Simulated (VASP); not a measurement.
# CdCu2GeSe4: what each functional gives for the gap, part 3 of 3

How does the band gap of CdCu2GeSe4 depend on the functional? The starting structure is a measured crystal structure from the Crystallography Open Database. Cell and atoms stay as given. Meshes and data sets differ where the inputs say so.

VASP 6.6.1.

Results so far: LDA no gap; PBE no gap; r2SCAN 0.243 eV; TB-mBJ 0.638 eV; LDA+U (Cu d 7 eV) 0.283 eV; r2SCAN+U (Cu d 3.5 eV) 0.531 eV; LDA + spin-orbit coupling no gap.

### 9. Bands with r2SCAN + spin-orbit coupling

Level of this step: r2SCAN, spin-orbit coupling; plane waves and PAW (Cd, Se, Ge_d, Cu) (VASP).

This run uses a 4×4×4 mesh.

INCAR reads:

```
SYSTEM = CdCu2GeSe4
PREC = Accurate
ENCUT = 360
EDIFF = 1E-06
NELM = 100
ISMEAR = 0
SIGMA = 0.03
LREAL = .FALSE.
ALGO = Normal
METAGGA = R2SCAN
LASPH = .TRUE.
LNONCOLLINEAR = .TRUE.
MAGMOM = 0 0 0 0 0 0 0 0 0 0 0 0 0 0 0 0 0 0 0 0 0 0 0 0
NBANDS = 88
GGA_COMPAT = .FALSE.
LSORBIT = .TRUE.
LMAXMIX = 4
LORBIT = 11
LWAVE = .FALSE.
LCHARG = .FALSE.
KPAR = 4
```

POSCAR reads:

```
CdCu2GeSe4
1.0
   -2.8741000000      2.8741000000      5.5266500000
    2.8741000000     -2.8741000000      5.5266500000
    2.8741000000      2.8741000000     -5.5266500000
Cd Se Ge Cu
1 4 1 2
Direct
    0.0000000000      0.0000000000      0.0000000000
    0.1368000000      0.5958000000      0.0000000000
    0.8632000000      0.8632000000      0.4590000000
    0.5958000000      0.1368000000      0.0000000000
    0.4042000000      0.4042000000      0.5410000000
    0.5000000000      0.5000000000      0.0000000000
    0.7500000000      0.2500000000      0.5000000000
    0.2500000000      0.7500000000      0.5000000000
```

KPOINTS reads:

```
Automatic mesh
0
Gamma
4 4 4
0 0 0
```

KPOINTS_OPT reads:

```
Line mode
8
Line-mode
Reciprocal
  0.00000000   0.00000000   0.00000000 GAMMA
  0.00000000   0.00000000   0.50000000 X

  0.00000000   0.00000000   0.50000000 X
 -0.13522277   0.13522277   0.50000000 Y

 -0.13522277   0.13522277   0.50000000 Y
 -0.31761139   0.31761139   0.31761139 S

 -0.31761139   0.31761139   0.31761139 S
  0.00000000   0.00000000   0.00000000 GAMMA

  0.00000000   0.00000000   0.00000000 GAMMA
  0.50000000   0.50000000  -0.50000000 Z

  0.50000000   0.50000000  -0.50000000 Z
  0.31761139   0.68238861  -0.31761139 S1

  0.31761139   0.68238861  -0.31761139 S1
  0.00000000   0.50000000   0.00000000 N

  0.00000000   0.50000000   0.00000000 N
  0.25000000   0.25000000   0.25000000 P

  0.25000000   0.25000000   0.25000000 P
  0.50000000   0.50000000  -0.13522277 Y1

  0.50000000   0.50000000  -0.13522277 Y1
  0.50000000   0.50000000  -0.50000000 Z

  0.00000000   0.00000000   0.50000000 X
  0.25000000   0.25000000   0.25000000 P
```

PAW data sets: Cd, Se, Ge_d and Cu (PBE family, release 64).

Started as:

```sh
$ mpirun -np 4 vasp_ncl
```

What it wrote:

```text
[... set-up lines as in an earlier step ...]
 entering main loop
       N       E                     dE             d eps       ncg     rms          rms(c)
DAV:   1     0.669581538512E+03    0.66958E+03   -0.24560E+04  3576   0.199E+03
DAV:   2     0.213061102722E+02   -0.64828E+03   -0.61357E+03  2816   0.674E+02
DAV:   3    -0.116831105602E+03   -0.13814E+03   -0.13187E+03  3288   0.219E+02
DAV:   4    -0.130301510316E+03   -0.13470E+02   -0.13252E+02  3816   0.752E+01
[...]
DAV:  14    -0.116297893180E+03   -0.14646E-05   -0.28707E-05  4200   0.734E-02    0.159E-02
DAV:  15    -0.116297895047E+03   -0.18666E-05   -0.62611E-06  3520   0.186E-02    0.820E-03
DAV:  16    -0.116297895518E+03   -0.47165E-06   -0.61022E-07  1808   0.135E-02
   1 F= -.11629790E+03 E0= -.11629790E+03  d E =-.135433E-07  mag=     0.0000     0.0000     0.0000
 Start KPOINTS_OPT (optional k-point list driver)
k-point batch [1-16\88]
       N       E                     dE             ncg
DAV:   1     0.698285973820E+04   -0.10178E+05     3632
DAV:   2    -0.335887939260E+04   -0.10342E+05     2832
DAV:   3    -0.554214368649E+04   -0.21833E+04     3224
DAV:   4    -0.574023182676E+04   -0.19809E+03     3640
[...]
DAV:   8    -0.574760495395E+04   -0.21414E-03     4088
DAV:   9    -0.574760496175E+04   -0.77997E-05     2776
DAV:  10    -0.574760496207E+04   -0.31714E-06     2160
[...]
k-point batch [81-88\88]
       N       E                     dE             ncg
DAV:   1     0.127244466538E+05   -0.82390E+04     1800
DAV:   2     0.752208651817E+04   -0.52024E+04     1408
DAV:   3     0.642488388899E+04   -0.10972E+04     1664
DAV:   4     0.632890259505E+04   -0.95981E+02     1776
[...]
DAV:   8     0.632509711343E+04   -0.10582E-03     2000
DAV:   9     0.632509710855E+04   -0.48788E-05     1328
DAV:  10     0.632509710838E+04   -0.16406E-06     1080
```

It took 25 min on 4 MPI ranks of Intel Xeon 6975P-C (Granite Rapids), shared host; peak memory 3.5 GiB.

OUTCAR, selected parts (step 9):

```text
  Total        0.9092889      0.9092889      1.0483286      0.0000000     -0.0000000      0.0000000
  in kB        7.9778668      7.9778668      9.1977647      0.0000000     -0.0000000      0.0000000
  external PRESSURE =       8.3844995 kB  Pullay stress =       0.0000000 kB

 POSITION                                       TOTAL-FORCE (eV/Angst)
 -----------------------------------------------------------------------------------
      0.00000      0.00000      0.00000        -0.000000     -0.000000     -0.000000
      1.31921     -1.31921      4.04882         0.075838     -0.075838     -0.205238
      1.31921      1.31921      7.00448         0.075838      0.075838      0.205238
     -1.31921      1.31921      4.04882        -0.075838      0.075838     -0.205238
      1.55489      1.55489      1.47783        -0.075838     -0.075838      0.205238
      0.00000      0.00000      5.52665        -0.000000      0.000000     -0.000000
      0.00000      2.87410      2.76333        -0.000000     -0.000000     -0.000000
      2.87410      0.00000      2.76333        -0.000000      0.000000     -0.000000
 -----------------------------------------------------------------------------------
    total drift:                               -0.000010     -0.000010     -0.000012

  FREE ENERGIE OF THE ION-ELECTRON SYSTEM (eV)
  ---------------------------------------------------
  free  energy   TOTEN  =      -116.2978955184 eV

  energy  without entropy=     -116.2978955048  energy(sigma->0) =     -116.29789551

 magnetization (x)
# of ion       s       p       d       tot
------------------------------------------
    1       -0.000   0.000   0.000   0.000
    2        0.000   0.000   0.000   0.000
    3        0.000   0.000   0.000   0.000
    4       -0.000  -0.000  -0.000  -0.000
    5       -0.000  -0.000  -0.000  -0.000
    6       -0.000   0.000  -0.000   0.000
    7        0.000  -0.000  -0.000  -0.000
    8        0.000  -0.000  -0.000  -0.000
--------------------------------------------------
tot         -0.000   0.000  -0.000  -0.000

 magnetization (y)
# of ion       s       p       d       tot
------------------------------------------
    1        0.000  -0.000  -0.000   0.000
    2        0.000   0.000   0.000   0.000
    3       -0.000  -0.000  -0.000  -0.000
    4       -0.000  -0.000  -0.000  -0.000
    5        0.000   0.000   0.000   0.000
    6        0.000   0.000   0.000   0.000
    7        0.000   0.000   0.000   0.000
    8        0.000   0.000   0.000   0.000
--------------------------------------------------
tot          0.000  -0.000   0.000   0.000

 magnetization (z)
# of ion       s       p       d       tot
------------------------------------------
    1        0.000   0.000   0.000   0.000
    2       -0.000   0.000   0.000  -0.000
    3        0.000   0.000   0.000   0.000
    4        0.000   0.000   0.000   0.000
    5        0.000   0.000   0.000   0.000
    6        0.000   0.000   0.000   0.000
    7        0.000   0.000  -0.000   0.000
    8       -0.000  -0.000   0.000  -0.000
--------------------------------------------------
tot         -0.000   0.000   0.000   0.000

[... 2 parts as in an earlier step ...]

[... 1 further part left out ...]
[key lines of the parts left out:]
E-fermi :   3.4967
```

r2SCAN + spin-orbit coupling gives a direct gap of 0.196 eV. The least gap is -0.047 eV from that of r2SCAN, on another mesh, which alone can move a gap by some hundredths of an eV.

### 10. Bands with TB-mBJ + spin-orbit coupling

This run uses a 4×4×4 mesh.

INCAR: that of step 9 with these lines changed.

```diff
@@ -4,3 +4,3 @@
 EDIFF = 1E-06
-NELM = 100
+NELM = 150
 ISMEAR = 0
@@ -9,3 +9,3 @@
 ALGO = Normal
-METAGGA = R2SCAN
+METAGGA = MBJ
 LASPH = .TRUE.
```

POSCAR is that of step 9.

KPOINTS is that of step 9.

KPOINTS_OPT is that of step 9.

Started as:

```sh
$ mpirun -np 4 vasp_ncl
```

What it wrote:

```text
[... set-up lines as in an earlier step ...]
 entering main loop
       N       E                     dE             d eps       ncg     rms          rms(c)
DAV:   1     0.182482787554E+04    0.18248E+04   -0.23574E+04  3536   0.190E+03
DAV:   2     0.119372942138E+04   -0.63110E+03   -0.59784E+03  2816   0.645E+02
DAV:   3     0.106081232437E+04   -0.13292E+03   -0.12624E+03  3216   0.214E+02
DAV:   4     0.104692732053E+04   -0.13885E+02   -0.13438E+02  3960   0.751E+01
[...]
DAV:  51     0.106027442008E+04   -0.44776E-05   -0.66545E-11  1552   0.829E-05    0.240E-05
DAV:  52     0.106027441168E+04   -0.83970E-05   -0.75137E-11  1552   0.638E-05    0.141E-05
DAV:  53     0.106027441175E+04    0.66567E-07   -0.19394E-11  1552   0.383E-05
   1 F= 0.10602744E+04 E0= 0.10602744E+04  d E =-.281052E-15  mag=     0.0000    -0.0000     0.0000
 Start KPOINTS_OPT (optional k-point list driver)
k-point batch [1-16\88]
       N       E                     dE             ncg
DAV:   1     0.768670361138E+04   -0.94746E+04     3664
DAV:   2    -0.241247853952E+04   -0.10099E+05     2816
DAV:   3    -0.450682654202E+04   -0.20943E+04     3280
DAV:   4    -0.468380918010E+04   -0.17698E+03     3560
[...]
DAV:   8    -0.469110992745E+04   -0.19517E-03     3992
DAV:   9    -0.469110993158E+04   -0.41236E-05     3016
DAV:  10    -0.469110993181E+04   -0.23749E-06     2104
[...]
k-point batch [81-88\88]
       N       E                     dE             ncg
DAV:   1     0.131154909900E+05   -0.78480E+04     1792
DAV:   2     0.799202918413E+04   -0.51235E+04     1424
DAV:   3     0.694346066486E+04   -0.10486E+04     1648
DAV:   4     0.685595233428E+04   -0.87508E+02     1768
[...]
DAV:   8     0.685235769741E+04   -0.11880E-03     1960
DAV:   9     0.685235769535E+04   -0.20676E-05     1424
DAV:  10     0.685235769522E+04   -0.12461E-06     1000
```

It took 14 min on 4 MPI ranks; peak memory 3.5 GiB.

OUTCAR, selected parts (step 10):

```text
  Total     -272.4565283   -272.4565283   -270.1473720      0.0000000     -0.0000000      0.0000000
  in kB    -2390.4633983  -2390.4633983  -2370.2034555      0.0000000     -0.0000000      0.0000000
  external PRESSURE =   -2383.7100840 kB  Pullay stress =       0.0000000 kB

 POSITION                                       TOTAL-FORCE (eV/Angst)
 -----------------------------------------------------------------------------------
      0.00000      0.00000      0.00000        -0.000000     -0.000000      0.000000
      1.31921     -1.31921      4.04882        -0.288494      0.288494      0.441872
      1.31921      1.31921      7.00448        -0.288494     -0.288494     -0.441872
     -1.31921      1.31921      4.04882         0.288494     -0.288494      0.441872
      1.55489      1.55489      1.47783         0.288494      0.288494     -0.441872
      0.00000      0.00000      5.52665        -0.000000     -0.000000     -0.000000
      0.00000      2.87410      2.76333        -0.000000     -0.000000     -0.000000
      2.87410      0.00000      2.76333        -0.000000     -0.000000      0.000000
 -----------------------------------------------------------------------------------
    total drift:                               -0.000012     -0.000012     -0.000019

  FREE ENERGIE OF THE ION-ELECTRON SYSTEM (eV)
  ---------------------------------------------------
  free  energy   TOTEN  =      1060.2744117485 eV

  energy  without entropy=     1060.2744117485  energy(sigma->0) =     1060.27441175

 magnetization (x)
# of ion       s       p       d       tot
------------------------------------------
    1       -0.000   0.000   0.000  -0.000
    2        0.000   0.000  -0.000   0.000
    3        0.000   0.000  -0.000   0.000
    4       -0.000  -0.000   0.000  -0.000
    5       -0.000  -0.000   0.000  -0.000
    6       -0.000   0.000   0.000  -0.000
    7       -0.000  -0.000   0.000  -0.000
    8        0.000  -0.000   0.000  -0.000
--------------------------------------------------
tot         -0.000   0.000   0.000  -0.000

 magnetization (y)
# of ion       s       p       d       tot
------------------------------------------
    1        0.000   0.000  -0.000   0.000
    2        0.000   0.000  -0.000   0.000
    3       -0.000  -0.000   0.000  -0.000
    4       -0.000  -0.000   0.000  -0.000
    5        0.000   0.000  -0.000   0.000
    6        0.000   0.000   0.000   0.000
    7        0.000   0.000   0.000   0.000
    8        0.000   0.000  -0.000  -0.000
--------------------------------------------------
tot          0.000   0.000  -0.000   0.000

 magnetization (z)
# of ion       s       p       d       tot
------------------------------------------
    1        0.000  -0.000   0.000  -0.000
    2       -0.000  -0.000  -0.000  -0.000
    3        0.000  -0.000   0.000  -0.000
    4        0.000   0.000   0.000   0.000
    5        0.000   0.000   0.000   0.000
    6        0.000   0.000   0.000   0.000
    7        0.000   0.000  -0.000  -0.000
    8       -0.000  -0.000   0.000   0.000
--------------------------------------------------
tot          0.000  -0.000   0.000   0.000

[... 2 parts as in an earlier step ...]

[... 1 further part left out ...]
[key lines of the parts left out:]
E-fermi :   4.2633
```

TB-mBJ + spin-orbit coupling gives a direct gap of 0.590 eV. The least gap is -0.048 eV from that of TB-mBJ, on another mesh, which alone can move a gap by some hundredths of an eV.

### 11. Comparison

| level | gap (eV) | least direct gap (eV) | mesh | core minutes |
| --- | --- | --- | --- | --- |
| LDA | none | - | 6×6×6 | 6.47 |
| PBE | none | - | 6×6×6 | 7.47 |
| r2SCAN | 0.243 | 0.243 | 6×6×6 | 23.0 |
| TB-mBJ | 0.638 | 0.638 | 6×6×6 | 20.4 |
| LDA+U (Cu d 7 eV) | 0.283 | 0.283 | 6×6×6 | 9.53 |
| r2SCAN+U (Cu d 3.5 eV) | 0.531 | 0.531 | 6×6×6 | 24.3 |
| LDA + spin-orbit coupling | none | - | 4×4×4 | 28.5 |
| r2SCAN + spin-orbit coupling | 0.196 | 0.196 | 4×4×4 | 98.3 |
| TB-mBJ + spin-orbit coupling | 0.59 | 0.59 | 4×4×4 | 54.7 |

Core minutes are wall time times ranks of the run shown, on a shared host.

### 12. Summary of results

| Property | Result |
| --- | --- |
| gap, LDA | no gap |
| gap, PBE | no gap |
| gap, r2SCAN | 0.243 eV |
| gap, TB-mBJ | 0.638 eV |
| gap, LDA+U (Cu d 7 eV) | 0.283 eV |
| gap, r2SCAN+U (Cu d 3.5 eV) | 0.531 eV |
| gap, LDA + spin-orbit coupling | no gap |
| gap, r2SCAN + spin-orbit coupling | 0.196 eV |
| gap, TB-mBJ + spin-orbit coupling | 0.590 eV |

Without spin-orbit coupling the gap of CdCu2GeSe4 runs from 0.243 eV (r2SCAN) to 0.638 eV (TB-mBJ), while LDA and PBE give none. Spin-orbit coupling changes the r2SCAN gap by -0.047 eV, on another mesh, which alone can move a gap by some hundredths of an eV. Spin-orbit coupling changes the TB-mBJ gap by -0.048 eV, on another mesh, which alone can move a gap by some hundredths of an eV. Where a semilocal level gives no gap or a very small one, its bands may be inverted, and differences from it then say little. LASPH is on in some of these runs and off in others, which adds a little to the differences. With LDA the atoms feel forces of up to 0.5 eV/Å on this structure, so their positions aren't those of that level, which can move the gap. These are gaps between Kohn-Sham or generalised Kohn-Sham levels of a static lattice, without excitons or temperature. Further runs on this material are not shown.

[Lines on the potential files, build, host, timing and source positions are cut from VASP's logs without a mark.]

[Logs are printed without paths, hosts, clocks, repeated set-up lines and the standing remarks that a program may print on its own settings, such as how far it seeks lower states.]

[Hosts, paths, dates, database ids (printed as entryN), source tags and the programs' standing remarks are cut or masked in the printed files.]
